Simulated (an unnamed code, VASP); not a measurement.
## Sn in two plane-wave programs

Aim: how closely do two programs agree when they are given the same cell, functional and k mesh? The cell is taken from a series of runs on this material, whose earlier steps may have relaxed, scaled, displaced or heated it; both programs get it as it stands.

Method: plane waves, with VASP 6.6.1 beside it; LDA, in the unnamed code.

## (1) The starting structure

Symmetry: I4_1/amd, No. 141, tetragonal system. Conventional cell: a = 4.668 Å, b = 4.668 Å, c = 6.340 Å, α = 90.00°, β = 90.00°, γ = 90.00°. Nearest to Sn lie 4 Sn at 2.82 Å.

Structure file:

```
Sn
1.0
     0.00000    3.30078    3.16985
     3.30078    0.00000    3.16985
     3.30078    3.30078    0.00000
Sn
2
Direct
  0.49987 0.49987 0.50005
  0.75013 0.75013 0.74995
```

## (2) VASP: zone-centre phonons, LDA

Second derivatives magnify differences that forces hide, and they need a tight electronic threshold.

Lines of VASP's logs that name or quote its potential files are left out.

File INCAR:

```
SYSTEM = Sn
PREC = Accurate
ENCUT = 500
EDIFF = 1E-08
NELM = 120
ISMEAR = 0
SIGMA = 0.015
LREAL = .FALSE.
ALGO = Normal
GGA = PW92
NBANDS = 20
LORBIT = 11
LWAVE = .FALSE.
LCHARG = .FALSE.
ISIF = 2
ISYM = 2
IBRION = 8
LASPH = .TRUE.
GGA_COMPAT = .FALSE.
KPAR = 2
```

File POSCAR:

```
Sn
1.0
    0.0000000000      3.3007833326      3.1698480346
    3.3007833326      0.0000000000      3.1698480346
    3.3007833326      3.3007833326      0.0000000000
Sn
2
Direct
    0.4998681536      0.4998681536      0.5000492306
    0.7501318464      0.7501318464      0.7499507694
```

File KPOINTS:

```
Points of the shifted mesh
1728
Reciprocal
 0.0416666667  0.0416666667  0.0416666667 1
 0.0416666667  0.0416666667  0.1250000000 1
 0.0416666667  0.0416666667  0.2083333333 1
 0.0416666667  0.0416666667  0.2916666667 1
 0.0416666667  0.0416666667  0.3750000000 1
 0.0416666667  0.0416666667  0.4583333333 1
 0.0416666667  0.0416666667  0.5416666667 1
 0.0416666667  0.0416666667  0.6250000000 1
 0.0416666667  0.0416666667  0.7083333333 1
 0.0416666667  0.0416666667  0.7916666667 1
 0.0416666667  0.0416666667  0.8750000000 1
 0.0416666667  0.0416666667  0.9583333333 1
 0.0416666667  0.1250000000  0.0416666667 1
 0.0416666667  0.1250000000  0.1250000000 1
 0.0416666667  0.1250000000  0.2083333333 1
 0.0416666667  0.1250000000  0.2916666667 1
 0.0416666667  0.1250000000  0.3750000000 1
 0.0416666667  0.1250000000  0.4583333333 1
 0.0416666667  0.1250000000  0.5416666667 1
 0.0416666667  0.1250000000  0.6250000000 1
 0.0416666667  0.1250000000  0.7083333333 1
 0.0416666667  0.1250000000  0.7916666667 1
 0.0416666667  0.1250000000  0.8750000000 1
 0.0416666667  0.1250000000  0.9583333333 1
 0.0416666667  0.2083333333  0.0416666667 1
 0.0416666667  0.2083333333  0.1250000000 1
 0.0416666667  0.2083333333  0.2083333333 1
 0.0416666667  0.2083333333  0.2916666667 1
 0.0416666667  0.2083333333  0.3750000000 1
 0.0416666667  0.2083333333  0.4583333333 1
 0.0416666667  0.2083333333  0.5416666667 1
 0.0416666667  0.2083333333  0.6250000000 1
 0.0416666667  0.2083333333  0.7083333333 1
 0.0416666667  0.2083333333  0.7916666667 1
 0.0416666667  0.2083333333  0.8750000000 1
 0.0416666667  0.2083333333  0.9583333333 1
 0.0416666667  0.2916666667  0.0416666667 1
 0.0416666667  0.2916666667  0.1250000000 1
 0.0416666667  0.2916666667  0.2083333333 1
 0.0416666667  0.2916666667  0.2916666667 1
 0.0416666667  0.2916666667  0.3750000000 1
 0.0416666667  0.2916666667  0.4583333333 1
 0.0416666667  0.2916666667  0.5416666667 1
 0.0416666667  0.2916666667  0.6250000000 1
 0.0416666667  0.2916666667  0.7083333333 1
 0.0416666667  0.2916666667  0.7916666667 1
 0.0416666667  0.2916666667  0.8750000000 1
 0.0416666667  0.2916666667  0.9583333333 1
 0.0416666667  0.3750000000  0.0416666667 1
 0.0416666667  0.3750000000  0.1250000000 1
 0.0416666667  0.3750000000  0.2083333333 1
 0.0416666667  0.3750000000  0.2916666667 1
 0.0416666667  0.3750000000  0.3750000000 1
 0.0416666667  0.3750000000  0.4583333333 1
 0.0416666667  0.3750000000  0.5416666667 1
 0.0416666667  0.3750000000  0.6250000000 1
 0.0416666667  0.3750000000  0.7083333333 1
 0.0416666667  0.3750000000  0.7916666667 1
 0.0416666667  0.3750000000  0.8750000000 1
 0.0416666667  0.3750000000  0.9583333333 1
 0.0416666667  0.4583333333  0.0416666667 1
 0.0416666667  0.4583333333  0.1250000000 1
 0.0416666667  0.4583333333  0.2083333333 1
 0.0416666667  0.4583333333  0.2916666667 1
 0.0416666667  0.4583333333  0.3750000000 1
 0.0416666667  0.4583333333  0.4583333333 1
 0.0416666667  0.4583333333  0.5416666667 1
 0.0416666667  0.4583333333  0.6250000000 1
 0.0416666667  0.4583333333  0.7083333333 1
 0.0416666667  0.4583333333  0.7916666667 1
 0.0416666667  0.4583333333  0.8750000000 1
 0.0416666667  0.4583333333  0.9583333333 1
 0.0416666667  0.5416666667  0.0416666667 1
 0.0416666667  0.5416666667  0.1250000000 1
 0.0416666667  0.5416666667  0.2083333333 1
 0.0416666667  0.5416666667  0.2916666667 1
 0.0416666667  0.5416666667  0.3750000000 1
 0.0416666667  0.5416666667  0.4583333333 1
 0.0416666667  0.5416666667  0.5416666667 1
 0.0416666667  0.5416666667  0.6250000000 1
 0.0416666667  0.5416666667  0.7083333333 1
 0.0416666667  0.5416666667  0.7916666667 1
 0.0416666667  0.5416666667  0.8750000000 1
 0.0416666667  0.5416666667  0.9583333333 1
 0.0416666667  0.6250000000  0.0416666667 1
 0.0416666667  0.6250000000  0.1250000000 1
 0.0416666667  0.6250000000  0.2083333333 1
 0.0416666667  0.6250000000  0.2916666667 1
 0.0416666667  0.6250000000  0.3750000000 1
 0.0416666667  0.6250000000  0.4583333333 1
 0.0416666667  0.6250000000  0.5416666667 1
 0.0416666667  0.6250000000  0.6250000000 1
 0.0416666667  0.6250000000  0.7083333333 1
 0.0416666667  0.6250000000  0.7916666667 1
 0.0416666667  0.6250000000  0.8750000000 1
 0.0416666667  0.6250000000  0.9583333333 1
 0.0416666667  0.7083333333  0.0416666667 1
 0.0416666667  0.7083333333  0.1250000000 1
 0.0416666667  0.7083333333  0.2083333333 1
 0.0416666667  0.7083333333  0.2916666667 1
 0.0416666667  0.7083333333  0.3750000000 1
 0.0416666667  0.7083333333  0.4583333333 1
 0.0416666667  0.7083333333  0.5416666667 1
 0.0416666667  0.7083333333  0.6250000000 1
 0.0416666667  0.7083333333  0.7083333333 1
 0.0416666667  0.7083333333  0.7916666667 1
 0.0416666667  0.7083333333  0.8750000000 1
 0.0416666667  0.7083333333  0.9583333333 1
 0.0416666667  0.7916666667  0.0416666667 1
 0.0416666667  0.7916666667  0.1250000000 1
 0.0416666667  0.7916666667  0.2083333333 1
 0.0416666667  0.7916666667  0.2916666667 1
[... 1390 lines left out ...]
 0.8750000000  0.4583333333  0.1250000000 1
 0.8750000000  0.4583333333  0.2083333333 1
 0.8750000000  0.4583333333  0.2916666667 1
 0.8750000000  0.4583333333  0.3750000000 1
 0.8750000000  0.4583333333  0.4583333333 1
 0.8750000000  0.4583333333  0.5416666667 1
 0.8750000000  0.4583333333  0.6250000000 1
 0.8750000000  0.4583333333  0.7083333333 1
 0.8750000000  0.4583333333  0.7916666667 1
 0.8750000000  0.4583333333  0.8750000000 1
 0.8750000000  0.4583333333  0.9583333333 1
 0.8750000000  0.5416666667  0.0416666667 1
 0.8750000000  0.5416666667  0.1250000000 1
 0.8750000000  0.5416666667  0.2083333333 1
 0.8750000000  0.5416666667  0.2916666667 1
 0.8750000000  0.5416666667  0.3750000000 1
 0.8750000000  0.5416666667  0.4583333333 1
 0.8750000000  0.5416666667  0.5416666667 1
 0.8750000000  0.5416666667  0.6250000000 1
 0.8750000000  0.5416666667  0.7083333333 1
 0.8750000000  0.5416666667  0.7916666667 1
 0.8750000000  0.5416666667  0.8750000000 1
 0.8750000000  0.5416666667  0.9583333333 1
 0.8750000000  0.6250000000  0.0416666667 1
 0.8750000000  0.6250000000  0.1250000000 1
 0.8750000000  0.6250000000  0.2083333333 1
 0.8750000000  0.6250000000  0.2916666667 1
 0.8750000000  0.6250000000  0.3750000000 1
 0.8750000000  0.6250000000  0.4583333333 1
 0.8750000000  0.6250000000  0.5416666667 1
 0.8750000000  0.6250000000  0.6250000000 1
 0.8750000000  0.6250000000  0.7083333333 1
 0.8750000000  0.6250000000  0.7916666667 1
 0.8750000000  0.6250000000  0.8750000000 1
 0.8750000000  0.6250000000  0.9583333333 1
 0.8750000000  0.7083333333  0.0416666667 1
 0.8750000000  0.7083333333  0.1250000000 1
 0.8750000000  0.7083333333  0.2083333333 1
 0.8750000000  0.7083333333  0.2916666667 1
 0.8750000000  0.7083333333  0.3750000000 1
 0.8750000000  0.7083333333  0.4583333333 1
 0.8750000000  0.7083333333  0.5416666667 1
 0.8750000000  0.7083333333  0.6250000000 1
 0.8750000000  0.7083333333  0.7083333333 1
 0.8750000000  0.7083333333  0.7916666667 1
 0.8750000000  0.7083333333  0.8750000000 1
 0.8750000000  0.7083333333  0.9583333333 1
 0.8750000000  0.7916666667  0.0416666667 1
 0.8750000000  0.7916666667  0.1250000000 1
 0.8750000000  0.7916666667  0.2083333333 1
 0.8750000000  0.7916666667  0.2916666667 1
 0.8750000000  0.7916666667  0.3750000000 1
 0.8750000000  0.7916666667  0.4583333333 1
 0.8750000000  0.7916666667  0.5416666667 1
 0.8750000000  0.7916666667  0.6250000000 1
 0.8750000000  0.7916666667  0.7083333333 1
 0.8750000000  0.7916666667  0.7916666667 1
 0.8750000000  0.7916666667  0.8750000000 1
 0.8750000000  0.7916666667  0.9583333333 1
 0.8750000000  0.8750000000  0.0416666667 1
 0.8750000000  0.8750000000  0.1250000000 1
 0.8750000000  0.8750000000  0.2083333333 1
 0.8750000000  0.8750000000  0.2916666667 1
 0.8750000000  0.8750000000  0.3750000000 1
 0.8750000000  0.8750000000  0.4583333333 1
 0.8750000000  0.8750000000  0.5416666667 1
 0.8750000000  0.8750000000  0.6250000000 1
 0.8750000000  0.8750000000  0.7083333333 1
 0.8750000000  0.8750000000  0.7916666667 1
 0.8750000000  0.8750000000  0.8750000000 1
 0.8750000000  0.8750000000  0.9583333333 1
 0.8750000000  0.9583333333  0.0416666667 1
 0.8750000000  0.9583333333  0.1250000000 1
 0.8750000000  0.9583333333  0.2083333333 1
 0.8750000000  0.9583333333  0.2916666667 1
 0.8750000000  0.9583333333  0.3750000000 1
 0.8750000000  0.9583333333  0.4583333333 1
 0.8750000000  0.9583333333  0.5416666667 1
 0.8750000000  0.9583333333  0.6250000000 1
 0.8750000000  0.9583333333  0.7083333333 1
 0.8750000000  0.9583333333  0.7916666667 1
 0.8750000000  0.9583333333  0.8750000000 1
 0.8750000000  0.9583333333  0.9583333333 1
 0.9583333333  0.0416666667  0.0416666667 1
 0.9583333333  0.0416666667  0.1250000000 1
 0.9583333333  0.0416666667  0.2083333333 1
 0.9583333333  0.0416666667  0.2916666667 1
 0.9583333333  0.0416666667  0.3750000000 1
 0.9583333333  0.0416666667  0.4583333333 1
 0.9583333333  0.0416666667  0.5416666667 1
 0.9583333333  0.0416666667  0.6250000000 1
 0.9583333333  0.0416666667  0.7083333333 1
 0.9583333333  0.0416666667  0.7916666667 1
 0.9583333333  0.0416666667  0.8750000000 1
 0.9583333333  0.0416666667  0.9583333333 1
 0.9583333333  0.1250000000  0.0416666667 1
 0.9583333333  0.1250000000  0.1250000000 1
 0.9583333333  0.1250000000  0.2083333333 1
 0.9583333333  0.1250000000  0.2916666667 1
 0.9583333333  0.1250000000  0.3750000000 1
 0.9583333333  0.1250000000  0.4583333333 1
 0.9583333333  0.1250000000  0.5416666667 1
 0.9583333333  0.1250000000  0.6250000000 1
 0.9583333333  0.1250000000  0.7083333333 1
 0.9583333333  0.1250000000  0.7916666667 1
 0.9583333333  0.1250000000  0.8750000000 1
 0.9583333333  0.1250000000  0.9583333333 1
 0.9583333333  0.2083333333  0.0416666667 1
 0.9583333333  0.2083333333  0.1250000000 1
 0.9583333333  0.2083333333  0.2083333333 1
 0.9583333333  0.2083333333  0.2916666667 1
 0.9583333333  0.2083333333  0.3750000000 1
 0.9583333333  0.2083333333  0.4583333333 1
 0.9583333333  0.2083333333  0.5416666667 1
 0.9583333333  0.2083333333  0.6250000000 1
 0.9583333333  0.2083333333  0.7083333333 1
 0.9583333333  0.2083333333  0.7916666667 1
 0.9583333333  0.2083333333  0.8750000000 1
 0.9583333333  0.2083333333  0.9583333333 1
 0.9583333333  0.2916666667  0.0416666667 1
 0.9583333333  0.2916666667  0.1250000000 1
 0.9583333333  0.2916666667  0.2083333333 1
 0.9583333333  0.2916666667  0.2916666667 1
 0.9583333333  0.2916666667  0.3750000000 1
 0.9583333333  0.2916666667  0.4583333333 1
 0.9583333333  0.2916666667  0.5416666667 1
 0.9583333333  0.2916666667  0.6250000000 1
 0.9583333333  0.2916666667  0.7083333333 1
 0.9583333333  0.2916666667  0.7916666667 1
 0.9583333333  0.2916666667  0.8750000000 1
 0.9583333333  0.2916666667  0.9583333333 1
 0.9583333333  0.3750000000  0.0416666667 1
 0.9583333333  0.3750000000  0.1250000000 1
 0.9583333333  0.3750000000  0.2083333333 1
 0.9583333333  0.3750000000  0.2916666667 1
 0.9583333333  0.3750000000  0.3750000000 1
 0.9583333333  0.3750000000  0.4583333333 1
 0.9583333333  0.3750000000  0.5416666667 1
 0.9583333333  0.3750000000  0.6250000000 1
 0.9583333333  0.3750000000  0.7083333333 1
 0.9583333333  0.3750000000  0.7916666667 1
 0.9583333333  0.3750000000  0.8750000000 1
 0.9583333333  0.3750000000  0.9583333333 1
 0.9583333333  0.4583333333  0.0416666667 1
 0.9583333333  0.4583333333  0.1250000000 1
 0.9583333333  0.4583333333  0.2083333333 1
 0.9583333333  0.4583333333  0.2916666667 1
 0.9583333333  0.4583333333  0.3750000000 1
 0.9583333333  0.4583333333  0.4583333333 1
 0.9583333333  0.4583333333  0.5416666667 1
 0.9583333333  0.4583333333  0.6250000000 1
 0.9583333333  0.4583333333  0.7083333333 1
 0.9583333333  0.4583333333  0.7916666667 1
 0.9583333333  0.4583333333  0.8750000000 1
 0.9583333333  0.4583333333  0.9583333333 1
 0.9583333333  0.5416666667  0.0416666667 1
 0.9583333333  0.5416666667  0.1250000000 1
 0.9583333333  0.5416666667  0.2083333333 1
 0.9583333333  0.5416666667  0.2916666667 1
 0.9583333333  0.5416666667  0.3750000000 1
 0.9583333333  0.5416666667  0.4583333333 1
 0.9583333333  0.5416666667  0.5416666667 1
 0.9583333333  0.5416666667  0.6250000000 1
 0.9583333333  0.5416666667  0.7083333333 1
 0.9583333333  0.5416666667  0.7916666667 1
 0.9583333333  0.5416666667  0.8750000000 1
 0.9583333333  0.5416666667  0.9583333333 1
 0.9583333333  0.6250000000  0.0416666667 1
 0.9583333333  0.6250000000  0.1250000000 1
 0.9583333333  0.6250000000  0.2083333333 1
 0.9583333333  0.6250000000  0.2916666667 1
 0.9583333333  0.6250000000  0.3750000000 1
 0.9583333333  0.6250000000  0.4583333333 1
 0.9583333333  0.6250000000  0.5416666667 1
 0.9583333333  0.6250000000  0.6250000000 1
 0.9583333333  0.6250000000  0.7083333333 1
 0.9583333333  0.6250000000  0.7916666667 1
 0.9583333333  0.6250000000  0.8750000000 1
 0.9583333333  0.6250000000  0.9583333333 1
 0.9583333333  0.7083333333  0.0416666667 1
 0.9583333333  0.7083333333  0.1250000000 1
 0.9583333333  0.7083333333  0.2083333333 1
 0.9583333333  0.7083333333  0.2916666667 1
 0.9583333333  0.7083333333  0.3750000000 1
 0.9583333333  0.7083333333  0.4583333333 1
 0.9583333333  0.7083333333  0.5416666667 1
 0.9583333333  0.7083333333  0.6250000000 1
 0.9583333333  0.7083333333  0.7083333333 1
 0.9583333333  0.7083333333  0.7916666667 1
 0.9583333333  0.7083333333  0.8750000000 1
 0.9583333333  0.7083333333  0.9583333333 1
 0.9583333333  0.7916666667  0.0416666667 1
 0.9583333333  0.7916666667  0.1250000000 1
 0.9583333333  0.7916666667  0.2083333333 1
 0.9583333333  0.7916666667  0.2916666667 1
 0.9583333333  0.7916666667  0.3750000000 1
 0.9583333333  0.7916666667  0.4583333333 1
 0.9583333333  0.7916666667  0.5416666667 1
 0.9583333333  0.7916666667  0.6250000000 1
 0.9583333333  0.7916666667  0.7083333333 1
 0.9583333333  0.7916666667  0.7916666667 1
 0.9583333333  0.7916666667  0.8750000000 1
 0.9583333333  0.7916666667  0.9583333333 1
 0.9583333333  0.8750000000  0.0416666667 1
 0.9583333333  0.8750000000  0.1250000000 1
 0.9583333333  0.8750000000  0.2083333333 1
 0.9583333333  0.8750000000  0.2916666667 1
 0.9583333333  0.8750000000  0.3750000000 1
 0.9583333333  0.8750000000  0.4583333333 1
 0.9583333333  0.8750000000  0.5416666667 1
 0.9583333333  0.8750000000  0.6250000000 1
 0.9583333333  0.8750000000  0.7083333333 1
 0.9583333333  0.8750000000  0.7916666667 1
 0.9583333333  0.8750000000  0.8750000000 1
 0.9583333333  0.8750000000  0.9583333333 1
 0.9583333333  0.9583333333  0.0416666667 1
 0.9583333333  0.9583333333  0.1250000000 1
 0.9583333333  0.9583333333  0.2083333333 1
 0.9583333333  0.9583333333  0.2916666667 1
 0.9583333333  0.9583333333  0.3750000000 1
 0.9583333333  0.9583333333  0.4583333333 1
 0.9583333333  0.9583333333  0.5416666667 1
 0.9583333333  0.9583333333  0.6250000000 1
 0.9583333333  0.9583333333  0.7083333333 1
 0.9583333333  0.9583333333  0.7916666667 1
 0.9583333333  0.9583333333  0.8750000000 1
 0.9583333333  0.9583333333  0.9583333333 1
```

The projector-augmented-wave data sets are Sn_d (LDA family, release 64).

The run is started by

```
mpirun -np 2 vasp_std
```

Numbers of over 12 decimals in the logs are rounded to 6 here.

The program printed:

```text
[banner, memory and clock lines left out]
running    2 mpi-ranks, on    1 nodes
 distrk:  each k-point on    1 cores,    2 groups
 distr:  one band on    1 cores,    1 groups

 POSCAR found type information on POSCAR Sn
 POSCAR found :  1 types and       2 ions
|                                                                             |
|               ----> ADVICE to this user running VASP <----                  |
|                                                                             |
|     You enforced a specific xc type in the INCAR file but a different       |
|     [... a line on the potential file left out ...]
|     I HOPE YOU KNOW WHAT YOU ARE DOING!                                     |
|                                                                             |

 LDA part: xc-table for (Slater(with rela. corr.)+PW92), standard interpolation
 POSCAR, INCAR and KPOINTS ok, starting setup
 FFT: planning ... GRIDC
 FFT: planning ... GRID_SOFT
 FFT: planning ... GRID
 WAVECAR not read
 entering main loop
       N       E                     dE             d eps       ncg     rms          rms(c)
DAV:   1     0.222444806608E+03    0.22244E+03   -0.14779E+04 69688   0.199E+03
DAV:   2     0.148413445158E+02   -0.20760E+03   -0.20386E+03 69296   0.441E+02
DAV:   3    -0.826336880157E+01   -0.23105E+02   -0.22961E+02 78836   0.143E+02
DAV:   4    -0.902016272062E+01   -0.75679E+00   -0.75636E+00 78448   0.294E+01
DAV:   5    -0.904650288393E+01   -0.26340E-01   -0.26340E-01 94212   0.537E+00    0.323E+00
DAV:   6    -0.896419601963E+01    0.82307E-01   -0.41404E-02 86676   0.222E+00    0.182E+00
DAV:   7    -0.892332927710E+01    0.40867E-01   -0.60760E-02 71968   0.221E+00    0.145E-01
DAV:   8    -0.892388798901E+01   -0.55871E-03   -0.52339E-03 79768   0.825E-01    0.527E-02
DAV:   9    -0.892397248965E+01   -0.84501E-04   -0.17464E-04 91684   0.101E-01    0.148E-02
DAV:  10    -0.892397278790E+01   -0.29826E-06   -0.14405E-05 92200   0.439E-02    0.381E-03
DAV:  11    -0.892397315462E+01   -0.36672E-06   -0.11559E-06 75648   0.738E-03    0.163E-03
DAV:  12    -0.892397315233E+01    0.22933E-08   -0.52435E-08 79888   0.217E-03
   1 F= -.89239732E+01 E0= -.89239603E+01  d E =-.256564E-04
 Linear response reoptimize wavefunctions to high precision
DAV:   1    -0.892397315406E+01   -0.17344E-08   -0.57783E-09 71896   0.662E-04
DAV:   2    -0.892397315409E+01   -0.29104E-10   -0.34711E-10 44784   0.191E-04
 Linear response DOF=           2
 Linear response progress:
  Degree of freedom:   1/  2
       N       E                     dE             d eps       ncg     rms          rms(c)
RMM:   1    -0.216681095475E+00   -0.21668E+00    0.57625E-01 86786   0.102E+01
RMM:   2    -0.223528651796E+00   -0.68476E-02   -0.20243E-02121177   0.118E+00    0.705E-02
RMM:   3    -0.223703279663E+00   -0.17463E-03   -0.16582E-03127219   0.329E-01    0.328E-02
RMM:   4    -0.223614970942E+00    0.88309E-04   -0.11700E-04127560   0.992E-02    0.108E-02
RMM:   5    -0.223610700387E+00    0.42706E-05   -0.15087E-05130082   0.324E-02    0.381E-03
RMM:   6    -0.223612391865E+00   -0.16915E-05   -0.13106E-06128060   0.970E-03    0.167E-03
RMM:   7    -0.223612381097E+00    0.10768E-07   -0.22864E-07128446   0.351E-03    0.365E-04
RMM:   8    -0.223610118638E+00    0.22625E-05   -0.49744E-08131069   0.130E-03    0.184E-04
RMM:   9    -0.223609265706E+00    0.85293E-06   -0.45042E-08132291   0.514E-04    0.400E-05
RMM:  10    -0.223609417600E+00   -0.15189E-06   -0.32978E-09138193   0.225E-04    0.240E-05
RMM:  11    -0.223609324388E+00    0.93212E-07    0.58490E-09133545   0.115E-04    0.755E-06
RMM:  12    -0.223609314216E+00    0.10172E-07    0.81176E-09141185   0.663E-05    0.385E-06
RMM:  13    -0.223609289770E+00    0.24447E-07    0.17009E-08135955   0.450E-05    0.843E-07
RMM:  14    -0.223609275545E+00    0.14225E-07    0.85811E-09138513   0.348E-05    0.373E-07
RMM:  15    -0.223609268812E+00    0.67323E-08    0.32235E-09118455   0.297E-05    0.303E-07
 first order change of Fermi-energy   0.75660E+00
 force on displaced ion       1 direction 1 :  -7.084  -0.252   0.016
 Linear response progress:
  Degree of freedom:   2/  2
       N       E                     dE             d eps       ncg     rms          rms(c)
RMM:   1    -0.216340801096E+00   -0.21634E+00    0.62153E-01 86694   0.104E+01
RMM:   2    -0.223220847200E+00   -0.68800E-02   -0.20090E-02121024   0.118E+00    0.672E-02
RMM:   3    -0.223362983143E+00   -0.14214E-03   -0.16481E-03127378   0.327E-01    0.308E-02
RMM:   4    -0.223249822663E+00    0.11316E-03   -0.11904E-04126099   0.996E-02    0.106E-02
RMM:   5    -0.223237563964E+00    0.12259E-04   -0.16001E-05130053   0.327E-02    0.408E-03
RMM:   6    -0.223240931740E+00   -0.33678E-05   -0.14045E-06129321   0.953E-03    0.170E-03
RMM:   7    -0.223241874319E+00   -0.94258E-06   -0.18820E-07128303   0.333E-03    0.463E-04
RMM:   8    -0.223239845021E+00    0.20293E-05   -0.23163E-08130816   0.122E-03    0.286E-04
RMM:   9    -0.223238939914E+00    0.90511E-06   -0.62368E-09132051   0.473E-04    0.367E-05
RMM:  10    -0.223239118001E+00   -0.17809E-06   -0.60422E-10137357   0.196E-04    0.258E-05
RMM:  11    -0.223239074557E+00    0.43444E-07   -0.10384E-08132969   0.100E-04    0.466E-06
RMM:  12    -0.223239082617E+00   -0.80597E-08   -0.94302E-09141109   0.578E-05    0.353E-06
 first order change of Fermi-energy   0.22102E+00
 force on displaced ion       1 direction 3 :   0.021   0.021  -7.486
 Linear response finished
```

[end of part 1 of 2]

[Lines on the potential files, build, host, timing and source positions are cut from VASP's logs without a mark.]

[Logs are printed without paths, hosts, clocks, repeated set-up lines and the standing remarks that a program may print on its own settings, such as how far it seeks lower states.]

[Hosts, paths, dates, database ids (printed as entryN), source tags and the programs' standing remarks are cut or masked in the printed files.]

[VASP runs that did not converge can be left out without a line of their own.]
